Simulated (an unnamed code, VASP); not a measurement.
# Cross-check of Al37Ga12N48 (start site: Al_i (6-fold void)) between VASP and the unnamed code

Aim: how closely do two programs agree when they are given the same cell, functional and k mesh? The cell is taken from a series of runs on this material, whose earlier steps may have relaxed, scaled, displaced or heated it; both programs get it as it stands.

Program: the unnamed code. Level of theory: plane waves, with VASP 6.6.1 beside it; PBEsol. Results are calculated unless marked as measured.

## Step 1: The structure

The cell holds 97 atoms: 37 Al, 12 Ga and 48 N. Its edges and angles: a = 10.087 Å, b = 9.390 Å, c = 10.836 Å, α = 90.0°, β = 90.0°, γ = 90.0°. It derives from Al3GaN4 (Al3GaN4 (Pm)). Nearest the centre at fractional (0.409, 0.288, 0.022): Al37 at 0.63 Å, N61 at 1.83 Å, N56 at 1.84 Å, Al27 at 2.01 Å, Al23 at 2.03 Å, N75 at 2.11 Å, Al1 at 2.31 Å, N64 at 2.43 Å. The cell carries charge +2.

## Step 2: unnamed code: single point, PBEsol

The unnamed code runs on its default PAW (the set named soft_2) files.

With cell and atoms fixed, the geometry can't cause a difference; cores, projectors, grids and the points listed under the comparison can.

input.yaml

```yaml
crystal:
  checkpoint: "../qp2_M1.relax.run"
  host: checkpoint
total_charge: 2
basis:
  ecutwfc: 420
  xc_grid: 2
hamiltonian:
  xc: pbesol
kpoints:
  mp_grid: { grid: [2, 2, 2], shift: [0.5, 0.5, 0.5] }
magnetization:
  spin_polarized: true
  initial_magnetization: 1
  spin_locking: { lock_magnetization: hard }
scf:
  occupations: { method: fermi_dirac, width: 0.01 }
  max_iter: 100
output:
  forces: true
  eigenvalues: true
  charged_corrections:
    epsilon: [4.99, 4.79, 4.8]
    static_epsilon: [9.98, 8.63, 8.67]
    defect_position: [0.408744, 0.288057, 0.022429]
  eigenstates: { localisation: true }
  populations: true
  efg: {}
checkpoint:
  read: "../qp2_M1.relax.run"
  write: "../qp2_M1.point.run"
  compress: false
  write_wavefunctions: false
  write_every: 100000
```

Command:

```bash
$ dft run input.yaml --threads 4 --pin off --max-ram 14131MiB --backend cpu --events-out ev --progress --plain --runs-dir out
```

Numbers of over 12 decimals in the logs are rounded to 6 here.

Log:

```text
crystal.checkpoint: the structure is that of <dir>, a `relax` run, at its step 9: its result, under pbesol at a charge of 2 e; 97 atoms read, 0 with a starting moment; crystal.structure_sha256 for this input is
Engine: dft, aarch64-unknown-linux-gnu
Pseudopotentials: kind: paw
Pseudopotential: Al, paw, valence charge 3, recommended cutoff 420 eV (normal), Al.paw
Pseudopotential: Ga, paw, valence charge 13, recommended cutoff 420 eV (normal), Ga.paw
Pseudopotential: N, paw, valence charge 5, recommended cutoff 420 eV (normal), N.paw
Functional definition: PBEsol
  exchange = pbesol_x
  correlation = pbesol_c
Crystal: 97 atoms, lattice volume = 1026.364 Å³
Basis set: ecut = 420 eV, 20007 PW (Γ), exchange–correlation on 144×128×150 points (8 copies of the dense FFT grid, shifted against one another)
Bands: 350, of which v1, the nominal top of the filled ones, is band 253 counted from 1 (252 counted from 0)
Symmetry: 1 space group operations
Space group: P1 (ITA 1), of the structure as read, at distance tolerance 1.0e-4 Å
Magnetic group: BNS 1.1 (UNI 1), of the structure as read, at distance tolerance 1.0e-4 Å
k-points: 4 of 8 (time reversal used)
Non-local potential: Al, projectors of the file, l = 0: 2, l = 1: 2, l = 2: 1
Non-local potential: Ga, projectors of the file, l = 0: 2, l = 1: 2, l = 2: 3, l = 3: 1
Non-local potential: N, projectors of the file, l = 0: 2, l = 1: 2, l = 2: 1
PAW form: soft (Blöchl's): semilocal exchange-correlation on the pseudo side does not see the compensation charge
PAW frozen core: Al, regenerated for the run's functional, and the local potential with it (the file was generated under x = pbe(κ = 0.804, μ = 0.219515), c = pbe(β = 0.066725))
PAW frozen core: Ga, regenerated for the run's functional, and the local potential with it (the file was generated under x = pbe(κ = 0.804, μ = 0.219515), c = pbe(β = 0.066725))
PAW frozen core: N, regenerated for the run's functional, and the local potential with it (the file was generated under x = pbe(κ = 0.804, μ = 0.219515), c = pbe(β = 0.066725))
PAW one-centre angular grid: Al, 110 points (default); XC on 64 Gauss nodes
PAW one-centre angular grid: Ga, 590 points (default); XC on 64 Gauss nodes
PAW one-centre angular grid: N, 110 points (default); XC on 64 Gauss nodes
Initial density: read from a saved state, or passed on in memory by an earlier SCF of this step, an earlier step, the calling program or the single point that the run made first
Starting moments: Σ|m| = 1 μB on 97 of 97 sites; this step starts from the density that it was given
Initial wavefunctions: pseudopotential atomic-orbital guess — the wavefunctions supplied were not used: k-point sampling differs
Functional: x = pbesol(κ = 0.804, μ = 0.123457), c = pbesol(β = 0.046)
iter 1 solved again at ethr=7.34e-8 eV; its pass at ethr=3.10e-3 eV (dr2=3.71e-4 eV) is discarded
SCF iter   1: F=—  HF=-82626.696927 eV  |F-HF|=—  |Δ(HF+E_count)|=         —  Δρ=9.79e-5 (↑9.79e-5 ↓5.70e-5)  dr2=1.64e-4  dr2_m=2.19e-5  M=1.000 μB ∫|m|=1.045 μB  β_m=0.30  ethr=7.34e-8  ⟨swp⟩=7.0  Hψ=20845  notcnv=0
preconditioner: auto → Resta (q_TF=auto, 2.424 Å⁻¹)  ε∞=4.2  [insulator: Δε(μ)=1.160 eV  Ē_g=14.599 eV  σ=0.010 eV  W_gap=1.00  n_scr=252 (ndim 8)  ℏωp=26.0 eV  f_vac=0.000  D(μ)=0.00/eV (n_scr^D=0)  ε∞_Penn≈4.2]
spin=Collinear: Resta preconditioning applied to the charge; magnetization (m = ρ↑ − ρ↓) channel mixes plain (no charge-response kernel on spin).
SCF iter   2: F=—  HF=-82626.696913 eV  |F-HF|=—  |Δ(HF+E_count)|=   1.47e-5  Δρ=6.78e-5 (↑6.78e-5 ↓4.24e-5)  dr2=7.14e-5  dr2_m=1.23e-5  M=1.000 μB ∫|m|=1.045 μB  β_m=0.60  ethr=3.24e-8  ⟨swp⟩=1.0  Hψ=2800  notcnv=0
SCF iter   3: F=—  HF=-82626.697056 eV  |F-HF|=—  |Δ(HF+E_count)|=   1.44e-4  Δρ=1.61e-5 (↑1.61e-5 ↓8.24e-6)  dr2=4.62e-6  dr2_m=7.09e-7  M=1.000 μB ∫|m|=1.045 μB  β_m=0.61  ethr=1.41e-8  ⟨swp⟩=2.0  Hψ=3956  notcnv=0
SCF iter   4: F=—  HF=-82626.697056 eV  |F-HF|=—  |Δ(HF+E_count)|=   1.99e-7  Δρ=4.19e-6 (↑3.66e-6 ↓4.19e-6)  dr2=4.71e-7  dr2_m=5.45e-8  M=1.000 μB ∫|m|=1.045 μB  β_m=0.78  ethr=9.15e-10  ⟨swp⟩=2.0  Hψ=4388  notcnv=0
SCF iter   5: F=—  HF=-82626.697057 eV  |F-HF|=—  |Δ(HF+E_count)|=   4.75e-8  Δρ=1.48e-6 (↑1.48e-6 ↓1.32e-6)  dr2=7.04e-8  dr2_m=1.75e-9  M=1.000 μB ∫|m|=1.045 μB  β_m=0.71  ethr=1.98e-11  ⟨swp⟩=6.5  Hψ=9183  notcnv=0
SCF iter   6: F=—  HF=-82626.697057 eV  |F-HF|=—  |Δ(HF+E_count)|=   1.37e-8  Δρ=4.60e-7 (↑4.44e-7 ↓4.60e-7)  dr2=5.93e-9  dr2_m=5.12e-10  M=1.000 μB ∫|m|=1.045 μB  β_m=0.76  ethr=1.39e-11  ⟨swp⟩=3.0  Hψ=6872  notcnv=0
SCF iter   7: F=-82626.697057 eV  HF=-82626.697057 eV  |F-HF|=2.76e-10  |Δ(HF+E_count)|=  6.11e-10  Δρ=1.31e-7 (↑1.23e-7 ↓1.31e-7)  dr2=5.41e-10  dr2_m=3.44e-11  M=1.000 μB ∫|m|=1.045 μB  ethr=1.17e-12  ⟨swp⟩=2.0  Hψ=4852  notcnv=0
[...]
k-point 3 ↓: bands = [... 249 lower, 7.4991, 7.6393, 7.7106, 11.5669, 12.0993, 12.4827, 12.6178, 12.7128, ... 93 higher]
--- Löwdin populations: 97 sites ---
  site symbol       q [e]    m [muB]
     0     Al      1.8890     0.0017
     1     Al      1.8988     0.0010
     2     Al      1.9069     0.0015
     3     Ga     12.2631     0.0006
     4      N      5.9247     0.0004
     5      N      5.9993     0.0019
     6      N      5.8546     0.0010
     7      N      5.9351     0.0004
     8     Al      1.8982     0.0007
     9     Al      1.8900     0.0008
    10     Al      1.9059     0.0009
    11     Ga     12.2649     0.0158
    12      N      5.9227     0.0074
    13      N      5.9936     0.0005
    14      N      5.8381     0.0272
    15      N      5.9190     0.0009
    16     Al      1.8891     0.0017
    17     Al      1.8988     0.0010
    18     Al      1.9003     0.0011
    19     Ga     12.2636     0.0173
    20      N      5.9214     0.0091
    21      N      5.9992     0.0019
    22      N      5.8546     0.0010
    23      N      5.8913     0.0319
[...]
89     Al      1.8888     0.0010
    90     Al      1.9011     0.0007
    91     Ga     12.2620     0.0007
    92      N      5.9393     0.0015
    93      N      5.9997     0.0007
    94      N      5.8573     0.0010
    95      N      5.9249     0.0006
    96     Al      2.2350     0.3750
  spilling = 0.005649 (of n_electrons = 505.000000)
```

The job ended after 5 min (4 threads of Arm Neoverse V1, shared host; peak memory 6.7 GiB).

## Step 3: VASP: single point, PBEsol

The same cell, functional, mesh and smearing now go to VASP, with its own data sets.

Lines of VASP's logs that name or quote its potential files are left out.

INCAR

```
SYSTEM = Al37Ga12N48
PREC = Accurate
ENCUT = 520
EDIFF = 1E-06
NELM = 200
ISMEAR = -1
SIGMA = 0.01
LREAL = Auto
ALGO = Normal
GGA = PS
NELECT = 505
NBANDS = 320
ISPIN = 2
MAGMOM = -0 0 0 0 -0 0 -0 0 -0 0 -0 0 0 0 0 0 0 0 0 0 0 -0 0 0 0 0 0.01 -0 0 0 -0 0 0 0 0 0 0.08 0 0 0 -0 0 0 0 0 0 0 0 0 0 0 0 0 0.01 0 0.02 0 0.01 0 0 0.02 0 0 0.02 -0 0 0 0 0 0.01 0 0 0 0 0.05 0 0.01 0 0 -0 0 0 0.05 0 -0 0.05 0 -0 0.01 0 0 0 0.01 0 0 0 0
LORBIT = 11
LWAVE = .FALSE.
LCHARG = .FALSE.
ISIF = 2
ISYM = 0
NUPDOWN = 1
LASPH = .TRUE.
GGA_COMPAT = .FALSE.
KPAR = 4
```

POSCAR

```
Al37Ga12N48
1.0
   10.0869203595      0.0000000000      0.0002527838
    0.0000000000      9.3901567821      0.0000000000
   -0.0064481587      0.0000000000     10.8360190400
Al Ga N
37 12 48
Direct
    0.2347575593      0.1498759225      0.0922639751
    0.0005614676      0.1647774750      0.4173683875
[... 2 atom lines left out ...]
    0.9964958951      0.1637130729      0.9167501248
[... 1 atom line left out ...]
    0.2347353206      0.5149491836      0.0922470145
[... 1 atom line left out ...]
    0.9965067164      0.3323881082      0.1678160907
[... 1 atom line left out ...]
    0.9964705123      0.5011774726      0.9167646111
[... 1 atom line left out ...]
    0.2501862933      0.8323530660      0.0843394920
[... 5 atom lines left out ...]
    0.7549279293      0.1628431470      0.0854855512
    0.5013179724      0.1644161879      0.4175441082
    0.5018596914      0.9968431997      0.1677345650
[... 1 atom line left out ...]
    0.5220240809      0.1590697389      0.9150452101
[... 1 atom line left out ...]
    0.7549319864      0.5019146289      0.0855518511
[... 1 atom line left out ...]
    0.5212127627      0.3324527563      0.1704625481
[... 1 atom line left out ...]
    0.5219719429      0.5057818102      0.9151391739
    0.5027481876      0.3324185101      0.6629616058
[... 2 atom lines left out ...]
    0.5018381916      0.6680004909      0.1677873457
[... 1 atom line left out ...]
    0.5011706551      0.8324305521      0.9177157633
[... 1 atom line left out ...]
    0.3713869693      0.3324100078      0.9967981268
    0.2494003693      0.9966504967      0.3359804959
    0.2493032468      0.9973457910      0.8318116598
    0.2484494638      0.3324546778      0.3345651582
    0.2327742467      0.3323876650      0.8134751039
[... 1 atom line left out ...]
    0.2492402908      0.6674746379      0.8319315705
[... 3 atom lines left out ...]
    0.7543026248      0.3324341224      0.8298475353
[... 3 atom lines left out ...]
    0.0530471254      0.1639022351      0.0845641802
    0.3133947859      0.1660090300      0.4173554069
    0.3122465321      0.9957984390      0.1658382891
[... 2 atom lines left out ...]
    0.3100968517      0.1696192622      0.9232755945
[... 2 atom lines left out ...]
    0.0530309347      0.5008621188      0.0845718946
[... 1 atom line left out ...]
    0.3077116993      0.3324373342      0.1567394847
    0.0473981459      0.3324531299      0.8312934018
[... 1 atom line left out ...]
    0.3102204817      0.4953255798      0.9233142673
    0.3128451685      0.3324210999      0.6578974821
[... 3 atom lines left out ...]
    0.3122789178      0.6689529532      0.1658673284
[... 2 atom lines left out ...]
    0.3130924430      0.8324823363      0.9206161429
[... 1 atom line left out ...]
    0.5556917609      0.9984431876      0.3339220610
    0.5668247740      0.1603120195      0.0861665904
[... 2 atom lines left out ...]
    0.5583745127      0.9948826245      0.8306657611
[... 1 atom line left out ...]
    0.8095519881      0.1649520154      0.9194448791
[... 1 atom line left out ...]
    0.5577077878      0.3324428993      0.3367298111
    0.5668559243      0.5045541110      0.0863147212
[... 1 atom line left out ...]
    0.8088957579      0.3323768048      0.1643664599
    0.5593230465      0.3324032924      0.8293896669
[... 1 atom line left out ...]
    0.8095387232      0.4999987927      0.9195077438
[... 2 atom lines left out ...]
    0.5604219392      0.8324092521      0.0830371819
[... 2 atom lines left out ...]
    0.5583617018      0.6699259833      0.8307049598
[... 2 atom lines left out ...]
    0.8130006373      0.6658121095      0.6624831082
```

KPOINTS

```
Points of the shifted mesh
8
Reciprocal
 0.2500000000  0.2500000000  0.2500000000 1
 0.2500000000  0.2500000000  0.7500000000 1
 0.2500000000  0.7500000000  0.2500000000 1
 0.2500000000  0.7500000000  0.7500000000 1
 0.7500000000  0.2500000000  0.2500000000 1
 0.7500000000  0.2500000000  0.7500000000 1
 0.7500000000  0.7500000000  0.2500000000 1
 0.7500000000  0.7500000000  0.7500000000 1
```

Potentials, in the order of the species: Al, Ga_d and N (PBE family, release 64).

Command:

```bash
$ mpirun -np 8 vasp_std
```

Log:

```text
[banner, memory and clock lines left out]
running    8 mpi-ranks, on    1 nodes
[...]
|                                                                             |
|           W    W    AA    RRRRR   N    N  II  N    N   GGGG   !!!           |
|           W    W   A  A   R    R  NN   N  II  NN   N  G    G  !!!           |
|           W    W  A    A  R    R  N N  N  II  N N  N  G       !!!           |
|           W WW W  AAAAAA  RRRRR   N  N N  II  N  N N  G  GGG   !            |
|           WW  WW  A    A  R   R   N   NN  II  N   NN  G    G                |
|           W    W  A    A  R    R  N    N  II  N    N   GGGG   !!!           |
|                                                                             |
|     For optimal performance we recommend to set                             |
|       NCORE = 2 up to number-of-cores-per-socket                            |
|     NCORE specifies how many cores store one orbital (NPAR=cpu/NCORE).      |
|     This setting can greatly improve the performance of VASP for DFT.       |
[...]
DAV:   5    -0.836573677388E+03   -0.11654E+02   -0.11570E+02 15440   0.238E+01BRMIX: very serious problems
 the old and the new charge density differ
 old charge density:   507.00000 new  505.00000
BRMIX: very serious problems
 the old and the new charge density differ
 old charge density:   507.00000 new  505.00000
BRMIX: very serious problems
 the old and the new charge density differ
 old charge density:   507.00000 new  505.00000
BRMIX: very serious problems
 the old and the new charge density differ
 old charge density:   507.00000 new  505.00000
    0.552E+01
DAV:   6    -0.734459879601E+03    0.10211E+03   -0.36608E+02 18632   0.607E+01    0.190E+01
DAV:   7    -0.735775941083E+03   -0.13161E+01   -0.41306E+01 12112   0.133E+01    0.132E+01
DAV:   8    -0.735157926617E+03    0.61801E+00   -0.57395E+00 16512   0.119E+01    0.306E+00
DAV:   9    -0.734981333280E+03    0.17659E+00   -0.10252E+00 17464   0.723E+00    0.137E+00
[...]
DAV:  17    -0.734996410557E+03   -0.46950E-05   -0.53032E-05 13288   0.300E-02    0.588E-03
DAV:  18    -0.734996412173E+03   -0.16161E-05   -0.18051E-05  9264   0.181E-02    0.436E-03
DAV:  19    -0.734996412401E+03   -0.22730E-06   -0.29299E-06  8072   0.178E-02
   1 F= -.73499641E+03 E0= -.73499641E+03  d E =-.422754E-12  mag=     1.0000
```

Parts of OUTCAR (step 3):

```text
  FREE ENERGIE OF THE ION-ELECTRON SYSTEM (eV)
  ---------------------------------------------------
  free  energy   TOTEN  =      -734.9964124007 eV

  energy  without entropy=     -734.9964124007  energy(sigma->0) =     -734.99641240

 magnetization (x)
# of ion       s       p       d       tot
------------------------------------------
    1       -0.000  -0.000   0.000  -0.000
    2        0.000   0.000   0.000   0.000
    3        0.000   0.000   0.000   0.001
    4        0.000   0.000   0.000   0.000
    5       -0.000  -0.000   0.000  -0.000
    6        0.000   0.000   0.000   0.000
    7       -0.000  -0.000   0.000  -0.000
    8        0.000   0.000   0.000   0.000
    9       -0.000  -0.000   0.000  -0.000
   10        0.000   0.000   0.000   0.000
   11       -0.000  -0.000   0.000  -0.000
   12        0.000   0.000   0.000   0.001
   13       -0.000   0.000   0.000   0.000
[...]
--------------------------------------------------
tot          0.183   0.325   0.006   0.513
```

The cell is charged against a uniform background.

The run ends at a pressure of -0.52 GPa, with forces up to 0.031 eV/Å.

## Step 4: Comparison

Known differences besides the potentials themselves: VASP starts from the moments at which the unnamed code ended; the cutoff is 420 eV in the unnamed code and 520 eV in VASP (PREC = Accurate, projectors in real space); the unnamed code makes its cores anew for this functional, VASP keeps those of its PBE data sets; site moments are counted in spheres of each program's own size. Total energies have different zeros and are not compared.

The two programs side by side:

```csv
quantity,unnamed code,VASP,difference
"total moment, fixed by the input (μB)",1.00,1.00,0.00
moment on Al37 (μB),0.08,0.17,-0.09
moment on N86 (μB),0.05,0.05,0.00
moment on N83 (μB),0.05,0.05,0.00
moment on N75 (μB),0.05,0.05,0.00
```

The largest component of a force difference here is 31 meV/Å. The cell carries a charge of +2 e against a uniform background, so its pressure also hangs on how the neutralising background is counted, and in a defect's cell a gap may be the spacing between its levels. The two runs ended with unlike total or site moments, perhaps in different magnetic states; the other differences may follow from that, so they don't measure the programs' precision.

## Step 5: Results

| Quantity | Value |
| --- | --- |
| difference in moment on Al37 (single point, PBEsol) | -0.094 μB |

The difference in moment on Al37 is -0.094 μB (single point, PBEsol). The runs of the single point, PBEsol pair ended with unlike moments, so it says little about numerical agreement. What causes the difference of the single point, PBEsol pair stays open here. How closely two codes agree says nothing of how well the functional describes the real material.

[Lines on the potential files, build, host, timing and source positions are cut from VASP's logs without a mark.]

[Logs are printed without paths, hosts, clocks, repeated set-up lines and the standing remarks that a program may print on its own settings, such as how far it seeks lower states.]

[Hosts, paths, dates, database ids (printed as entryN), source tags and the programs' standing remarks are cut or masked in the printed files.]

[VASP runs that did not converge can be left out without a line of their own.]
